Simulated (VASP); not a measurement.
# CuTe (Pmmn) in VASP: a series of runs

One crystal, CuTe, is run at these levels: PBEsol+D3(BJ); tasks: relaxation of cell and atoms, vibrations by finite differences.

All numbers are computed with VASP 6.6.1; they aren't measurements. Logs are shortened: lines on timing, memory, paths and dates and some standing lists are left out, and cuts for length are marked.

### 1 The structure

It takes space group Pmmn (No. 59, orthorhombic). Conventional cell: a = 3.155 Å, b = 4.092 Å, c = 6.956 Å, α = 90.00°, β = 90.00°, γ = 90.00°. Cu (site symmetry mm2) is surrounded by 4 Te at 2.60 to 2.76 Å and 4 Cu at 2.67 Å. Te (site symmetry mm2) is surrounded by 4 Cu at 2.60 to 2.76 Å.

### 2 Relaxation of cell and atoms, PBEsol+D3(BJ)

Contents of INCAR:

```
SYSTEM = CuTe
  PREC = Accurate
  ENCUT = 520
  EDIFF = 1E-7
  ISMEAR = 0
  SIGMA = 0.02
  LREAL = .False.
  LASPH = .True.
  NELM = 80
  ALGO = Normal
  ISIF = 3
  LWAVE = .False.
  LCHARG = .False.
  GGA = PS
  IVDW = 12
  IBRION = 2
  NSW = 80
  EDIFFG = -0.002
```

Contents of KPOINTS:

```
Automatic mesh
0
Gamma
  2 2 1
  0 0 0
```

Contents of POSCAR:

```
CuTe
1.0
    3.1550000000      0.0000000000      0.0000000000
    0.0000000000      4.0920000000      0.0000000000
    0.0000000000      0.0000000000      6.9560000000
Cu Te
2 2
Direct
    0.0000000000      0.5000000000      0.4527000000
    0.5000000000      0.0000000000      0.5473000000
    0.0000000000      0.0000000000      0.2213000000
    0.5000000000      0.5000000000      0.7787000000
```

Potentials or basis: VASP PAW PBE potentials, release 64 (Cu, Te).

The run is started by

```sh
$ cat potpaw_PBE.64/Cu/POTCAR potpaw_PBE.64/Te/POTCAR > POTCAR
$ mpirun -np 4 vasp_std > vasp.out
```

OUTCAR:

```text
SYSTEM = CuTe
   PREC = Accurate
   ENCUT = 520
   EDIFF = 1E-7
   ISMEAR = 0
   LREAL = .False.
   LASPH = .True.
   NELM = 80
   ISIF = 3
   GGA = PS
   IVDW = 12
   IBRION = 2
   NSW = 80
   EDIFFG = -0.002
 IVDW          = 12

 ion  position               nearest neighbor table
   1  0.000  0.500  0.453-   3 2.60   3 2.60   2 2.67   2 2.67   2 2.67   2 2.67   4 2.76   4 2.76

   2  0.500  0.000  0.547-   4 2.60   4 2.60   1 2.67   1 2.67   1 2.67   1 2.67   3 2.76   3 2.76

   3  0.000  0.000  0.221-   1 2.60   1 2.60   2 2.76   2 2.76
   4  0.500  0.500  0.779-   2 2.60   2 2.60   1 2.76   1 2.76

  LATTYP: Found a simple orthorhombic cell.
 ALAT       =     3.1550000000
 B/A-ratio  =     1.2969889065
 C/A-ratio  =     2.2047543582

  Lattice vectors:

 A1 = (   3.1550000000,   0.0000000000,   0.0000000000)
 A2 = (   0.0000000000,   4.0920000000,   0.0000000000)
 A3 = (   0.0000000000,   0.0000000000,   6.9560000000)

Analysis of symmetry for initial positions (statically):
=====================================================================
 Subroutine PRICEL returns:
 Original cell was already a primitive cell.

 Routine SETGRP: Setting up the symmetry group for a
 simple orthorhombic supercell.

 Subroutine GETGRP returns: Found  8 space group operations
 (whereof  4 operations were pure point group operations)
 out of a pool of  8 trial point group operations.

The static configuration has the point symmetry C_2v.
 The point group associated with its full space group is D_2h.

Analysis of symmetry for dynamics (positions and initial velocities):
=====================================================================
 Subroutine PRICEL returns:
 Original cell was already a primitive cell.

 Routine SETGRP: Setting up the symmetry group for a
 simple orthorhombic supercell.

 Subroutine GETGRP returns: Found  8 space group operations
 (whereof  4 operations were pure point group operations)
 out of a pool of  8 trial point group operations.

The dynamic configuration has the point symmetry C_2v.
 The point group associated with its full space group is D_2h.

 Subroutine INISYM returns: Found  8 space group operations
 (whereof  4 operations are pure point group operations),
 and found     1 'primitive' translations

----------------------------------------------------------------------------------------

                                     Primitive cell

  volume of cell :      89.8038

  direct lattice vectors                    reciprocal lattice vectors
     3.155000000  0.000000000  0.000000000     0.316957211  0.000000000  0.000000000
     0.000000000  4.092000000  0.000000000     0.000000000  0.244379277  0.000000000
     0.000000000  0.000000000  6.956000000     0.000000000  0.000000000  0.143760782

  length of vectors
     3.155000000  4.092000000  6.956000000     0.316957211  0.244379277  0.143760782

  position of ions in fractional coordinates (direct lattice)
     0.000000000  0.500000000  0.452700000
     0.500000000  0.000000000  0.547300000
     0.000000000  0.000000000  0.221300000
     0.500000000  0.500000000  0.778700000

  ion indices of the primitive-cell ions
   primitive index   ion index
                 1           1
                 2           2
                 3           3
                 4           4

----------------------------------------------------------------------------------------

 KPOINTS: Automatic mesh

Automatic generation of k-mesh.
 Grid dimensions read from file:
 generate k-points for:    2    2    1

 Generating k-lattice:

  Cartesian coordinates                     Fractional coordinates (reciprocal lattice)
     0.158478605  0.000000000  0.000000000     0.500000000  0.000000000  0.000000000
     0.000000000  0.122189638  0.000000000     0.000000000  0.500000000  0.000000000
     0.000000000  0.000000000  0.143760782     0.000000000  0.000000000  1.000000000

  Length of vectors
     0.158478605  0.122189638  0.143760782

  Shift w.r.t. Gamma in fractional coordinates (k-lattice)
     0.000000000  0.000000000  0.000000000

 Subroutine IBZKPT returns following result:
 ===========================================

 Found      4 irreducible k-points:

 Following reciprocal coordinates:
            Coordinates               Weight
  0.000000  0.000000  0.000000      1.000000
  0.500000  0.000000  0.000000      1.000000
  0.000000  0.500000  0.000000      1.000000
  0.500000  0.500000  0.000000      1.000000
   k-points           NKPTS =      4   k-points in BZ     NKDIM =      4   number of bands    NBANDS=     24
   number of dos      NEDOS =    301   number of ions     NIONS =      4
   total plane-waves  NPLWV =  38880
   dimension x,y,z NGX =    24 NGY =   30 NGZ =   54
   dimension x,y,z NGXF=    48 NGYF=   60 NGZF=  108
   ions per type =               2   2
   NGX,Y,Z   is equivalent  to a cutoff of  12.65, 12.19, 12.91 a.u.
   NGXF,Y,Z  is equivalent  to a cutoff of  25.29, 24.38, 25.81 a.u.
 SYSTEM =  CuTe
   PREC   = accura    normal or accurate (medium, high low for compatibility)
   ISTART =      0    job   : 0-new  1-cont  2-samecut
   ICHARG =      2    charge: 1-file 2-atom 10-const
   ISPIN  =      1    spin polarized calculation?
   LNONCOLLINEAR =      F non collinear calculations
   LSORBIT =      F    spin-orbit coupling
   LASPH  =      T    aspherical Exc in radial PAW
   ENCUT  =  520.0 eV  38.22 Ry    6.18 a.u.   5.87  7.61 12.93*2*pi/ulx,y,z
   NELM   =     80;   NELMIN=  2; NELMDL= -5     # of ELM steps
   EDIFF  = 0.1E-06   stopping-criterion for ELM
   LREAL  =      F    real-space projection
   EDIFFG = -.2E-02   stopping-criterion for IOM
   NSW    =     80    number of steps for IOM
   IBRION =      2    ionic relax: 0-MD 1-quasi-New 2-CG
   NFREE  =      1    steps in history (QN), initial steepest desc. (CG)
   ISIF   =      3    stress and relaxation
   ISYM   =      2    0-nonsym 1-usesym 2-fastsym
   POTIM  = 0.5000    time-step for ionic-motion
   TEBEG  =    0.0;   TEEND  =   0.0 temperature during run
   PSTRESS=    0.0 pullay stress
   NELECT =      34.0000    total number of electrons
   NUPDOWN=      -1.0000    fix difference up-down
   EMIN   =  10.00;   EMAX   =-10.00  energy-range for DOS
   EFERMI =   0.00;   METHOD = LEGACY
   ISMEAR =     0;   SIGMA  =   0.02  broadening in eV -4-tet -1-fermi 0-gaus
   EFERMI_NEDOS =   21; number of points for ismear=-14 and -15
   IALGO  =     38    algorithm
   IMIX   =      4    mixing-type and parameters
     AMIX     =   0.40;   BMIX     =  1.00
     AMIX_MAG =   1.60;   BMIX_MAG =  1.00
  volume/ion in A,a.u.               =      22.45       151.51
  Fermi-wavevector in a.u.,A,eV,Ry     =   1.184322  2.238043 19.083769  1.402617
  Thomas-Fermi vector in A             =   2.320538
   LORBIT       =      0    0 simple, 1 ext, 2 COOP (PROOUT), +10 PAW based schemes
   GGA     = PS    functional components
   LHFCALC =     F    Hartree Fock is set to
   AEXX    =    0.0000 exact exchange contribution
   IVDW    =    12    specifies the selected vdW correction
   LEPSILON=     F    determine dielectric tensor
   LRPA    =     F    only Hartree local field effects (RPA)
 conjugate gradient relaxation of ions
 non-spin polarized calculation
 Gauss-broadening in eV      SIGMA  =   0.02
  energy-cutoff  :      520.00
  volume of cell :       89.80
 maximum number of plane-waves:      2432
 NGX is ok and might be reduce to    24
   NGX = 11   NGY = 15   NGZ = 25

--------------------------------------- Ionic step        1  -------------------------------------------

 number of electron      33.9999983 magnetization

 Free energy of the ion-electron system (eV)
  ---------------------------------------------------
  ext. energy  EPLUGINS =         0.00000000
  ---------------------------------------------------
  free energy    TOTEN  =       -15.93061078 eV

  energy without entropy =      -15.93061078  energy(sigma->0) =      -15.93061078

------------------------ aborting loop because EDIFF is reached ----------------------------------------

 Edisp (eV)   -1.70494

 E8    (eV) :    -1.1399

  FORCE on cell =-STRESS in cart. coord.  units (eV):
  Direction    XX          YY          ZZ          XY          YZ          ZX
  --------------------------------------------------------------------------------------
  -------------------------------------------------------------------------------------
  Total      -7.25319     0.74472    -3.71232     0.00000     0.00000     0.00000
  in kB    -129.40325    13.28652   -66.23100     0.00000     0.00000     0.00000
  external pressure =      -60.78 kB  Pullay stress =        0.00 kB
[... 103 lines left out ...]
  FREE ENERGIE OF THE ION-ELECTRON SYSTEM (eV)
  ---------------------------------------------------
  free  energy   TOTEN  =       -17.9767896438 eV

  energy  without entropy=      -17.9767896438  energy(sigma->0) =      -17.97678964

 E-fermi :  10.0791     XC(G=0): -11.4378

 val. band max:        9.9185556152   @ k =   0.0000   0.0000   0.0000
 cond. band min:      10.4114550803   @ k =   0.0000   0.0000   0.0000
 fundamental gap:      0.4928994651
 Fermi energy:        10.0791111232

 k-point     1 :       0.0000    0.0000    0.0000
  band No.  band energies     occupation
      1      -5.5803      2.00000
      2      -3.0858      2.00000
      3       1.5641      2.00000
      4       4.4694      2.00000
      5       4.8232      2.00000
      6       4.9458      2.00000
[... 97 lines left out ...]
     23      19.9185      0.00000
     24      19.9185      0.00000

[... ionic steps 4 to 24 ...]

--------------------------------------- Ionic step       25  -------------------------------------------

 number of electron      33.9999979 magnetization

------------------------ aborting loop because EDIFF is reached ----------------------------------------

 Edisp (eV)   -2.05430

 E8    (eV) :    -1.3745
[... 73 lines left out ...]
  energy  without entropy=      -18.2287241928  energy(sigma->0) =      -18.22872419

--------------------------------------- Ionic step       27  -------------------------------------------

 number of electron      33.9999980 magnetization

 Free energy of the ion-electron system (eV)
  ---------------------------------------------------
  ext. energy  EPLUGINS =         0.00000000
  ---------------------------------------------------
  free energy    TOTEN  =       -16.17466517 eV

  energy without entropy =      -16.17466517  energy(sigma->0) =      -16.17466517

 E-fermi :   9.1957     XC(G=0): -11.2378

 val. band max:        9.0643906565   @ k =   0.0000   0.0000   0.0000
 cond. band min:       9.8269519249   @ k =   0.0000   0.0000   0.0000
 fundamental gap:      0.7625612684
 Fermi energy:         9.1957464374

 k-point     1 :       0.0000    0.0000    0.0000
  band No.  band energies     occupation
      1      -5.7453      2.00000
      2      -3.8797      2.00000
      3       1.0258      2.00000
      4       4.3043      2.00000
      5       4.3617      2.00000
      6       4.5665      2.00000
[... 132 lines left out ...]
  FREE ENERGIE OF THE ION-ELECTRON SYSTEM (eV)
  ---------------------------------------------------
  free  energy   TOTEN  =       -18.2287255411 eV

  energy  without entropy=      -18.2287255411  energy(sigma->0) =      -18.22872554

 reached required accuracy - stopping structural energy minimisation
```

Wall time 2.2 min (4 MPI ranks of Intel Xeon Platinum 8259CL at 2.50GHz (Skylake/Cascade Lake), shared host); peak memory 0.14 GiB.

Results:

* Free energy: -18.2287 eV
* Relaxed volume: 18.75 Å³/atom
* Relaxed cell: a = 2.922 Å, b = 4.144 Å, c = 6.194 Å, α = 90.00°, β = 90.00°, γ = 90.00°
* Space group after relaxing (to 0.05 Å): Pmmn (No. 59)
* Energy gained by relaxing: 148.3 meV/atom
* Ionic steps: 27
* Pressure after relaxing: 0.0 GPa
* Band gap on the k mesh: none (metal or under the smearing width)
* Dispersion energy per atom: -0.514 eV

The path:
| step | energy change (eV) | largest force (eV/Å) | pressure (GPa) | volume (Å³) |
| --- | --- | --- | --- | --- |
| 1 | 0.0000 | 0.4717 | -6.08 | 89.80 |
| 2 | -0.2812 | 1.2374 | 4.87 | 78.98 |
| 3 | -0.3412 | 0.8173 | 0.81 | 81.81 |
| 4 | -0.4037 | 0.5537 | -0.83 | 81.95 |
| 5 | -0.4227 | 0.3189 | -2.22 | 82.05 |
| 6 | -0.4622 | 0.3102 | -2.22 | 81.10 |
| 7 | -0.5473 | 0.2238 | -1.92 | 78.24 |
| 8 | -0.3733 | 0.5985 | 1.43 | 72.49 |
| 9 | -0.5550 | 0.2577 | -1.36 | 77.33 |
| 10 | -0.5574 | 0.1995 | -1.10 | 76.48 |
| 11 | -0.5848 | 0.1202 | -0.17 | 75.25 |
| 12 | -0.5897 | 0.0750 | 0.46 | 74.53 |
| 13 | -0.5897 | 0.0716 | 0.49 | 74.48 |
| 14 | -0.5922 | 0.0522 | -0.03 | 74.87 |
| 15 | -0.5922 | 0.0631 | -0.12 | 74.93 |
| 16 | -0.5926 | 0.0431 | 0.02 | 74.88 |
| 17 | -0.5928 | 0.0286 | 0.16 | 74.82 |
| 18 | -0.5930 | 0.0167 | 0.03 | 74.95 |
| 19 | -0.5931 | 0.0121 | -0.04 | 75.04 |
| 20 | -0.5932 | 0.0057 | -0.04 | 75.06 |
| 21 | -0.5932 | 0.0061 | -0.03 | 75.06 |
| 22 | -0.5932 | 0.0058 | -0.01 | 75.03 |
| 23 | -0.5932 | 0.0051 | 0.06 | 74.97 |
| 24 | -0.5932 | 0.0055 | 0.03 | 75.00 |
| 25 | -0.5932 | 0.0034 | 0.03 | 75.00 |
| 26 | -0.5932 | 0.0016 | 0.02 | 74.99 |
| 27 | -0.5932 | 0.0018 | 0.00 | 75.01 |

Final structure:
```
Cu Te
1.0
     2.92231    0.00000    0.00000
     0.00000    4.14353    0.00000
     0.00000    0.00000    6.19435
Cu Te
2 2
Cartesian
  0.0000 2.0718 2.8204
  1.4612 0.0000 3.3739
  0.0000 0.0000 1.1621
  1.4612 2.0718 5.0322
```

Caveat: the k mesh is coarse (spacing up to 1.00 Å⁻¹), so the values aren't converged; the volume moved by over 15 % at a fixed basis, so the end points are rough; the PAW data sets were made with another functional, which shifts forces and pressure a little; the volume moved by -16 % from the deposited cell, more than functionals usually miss.

(Part 1 of 2 ends here.)
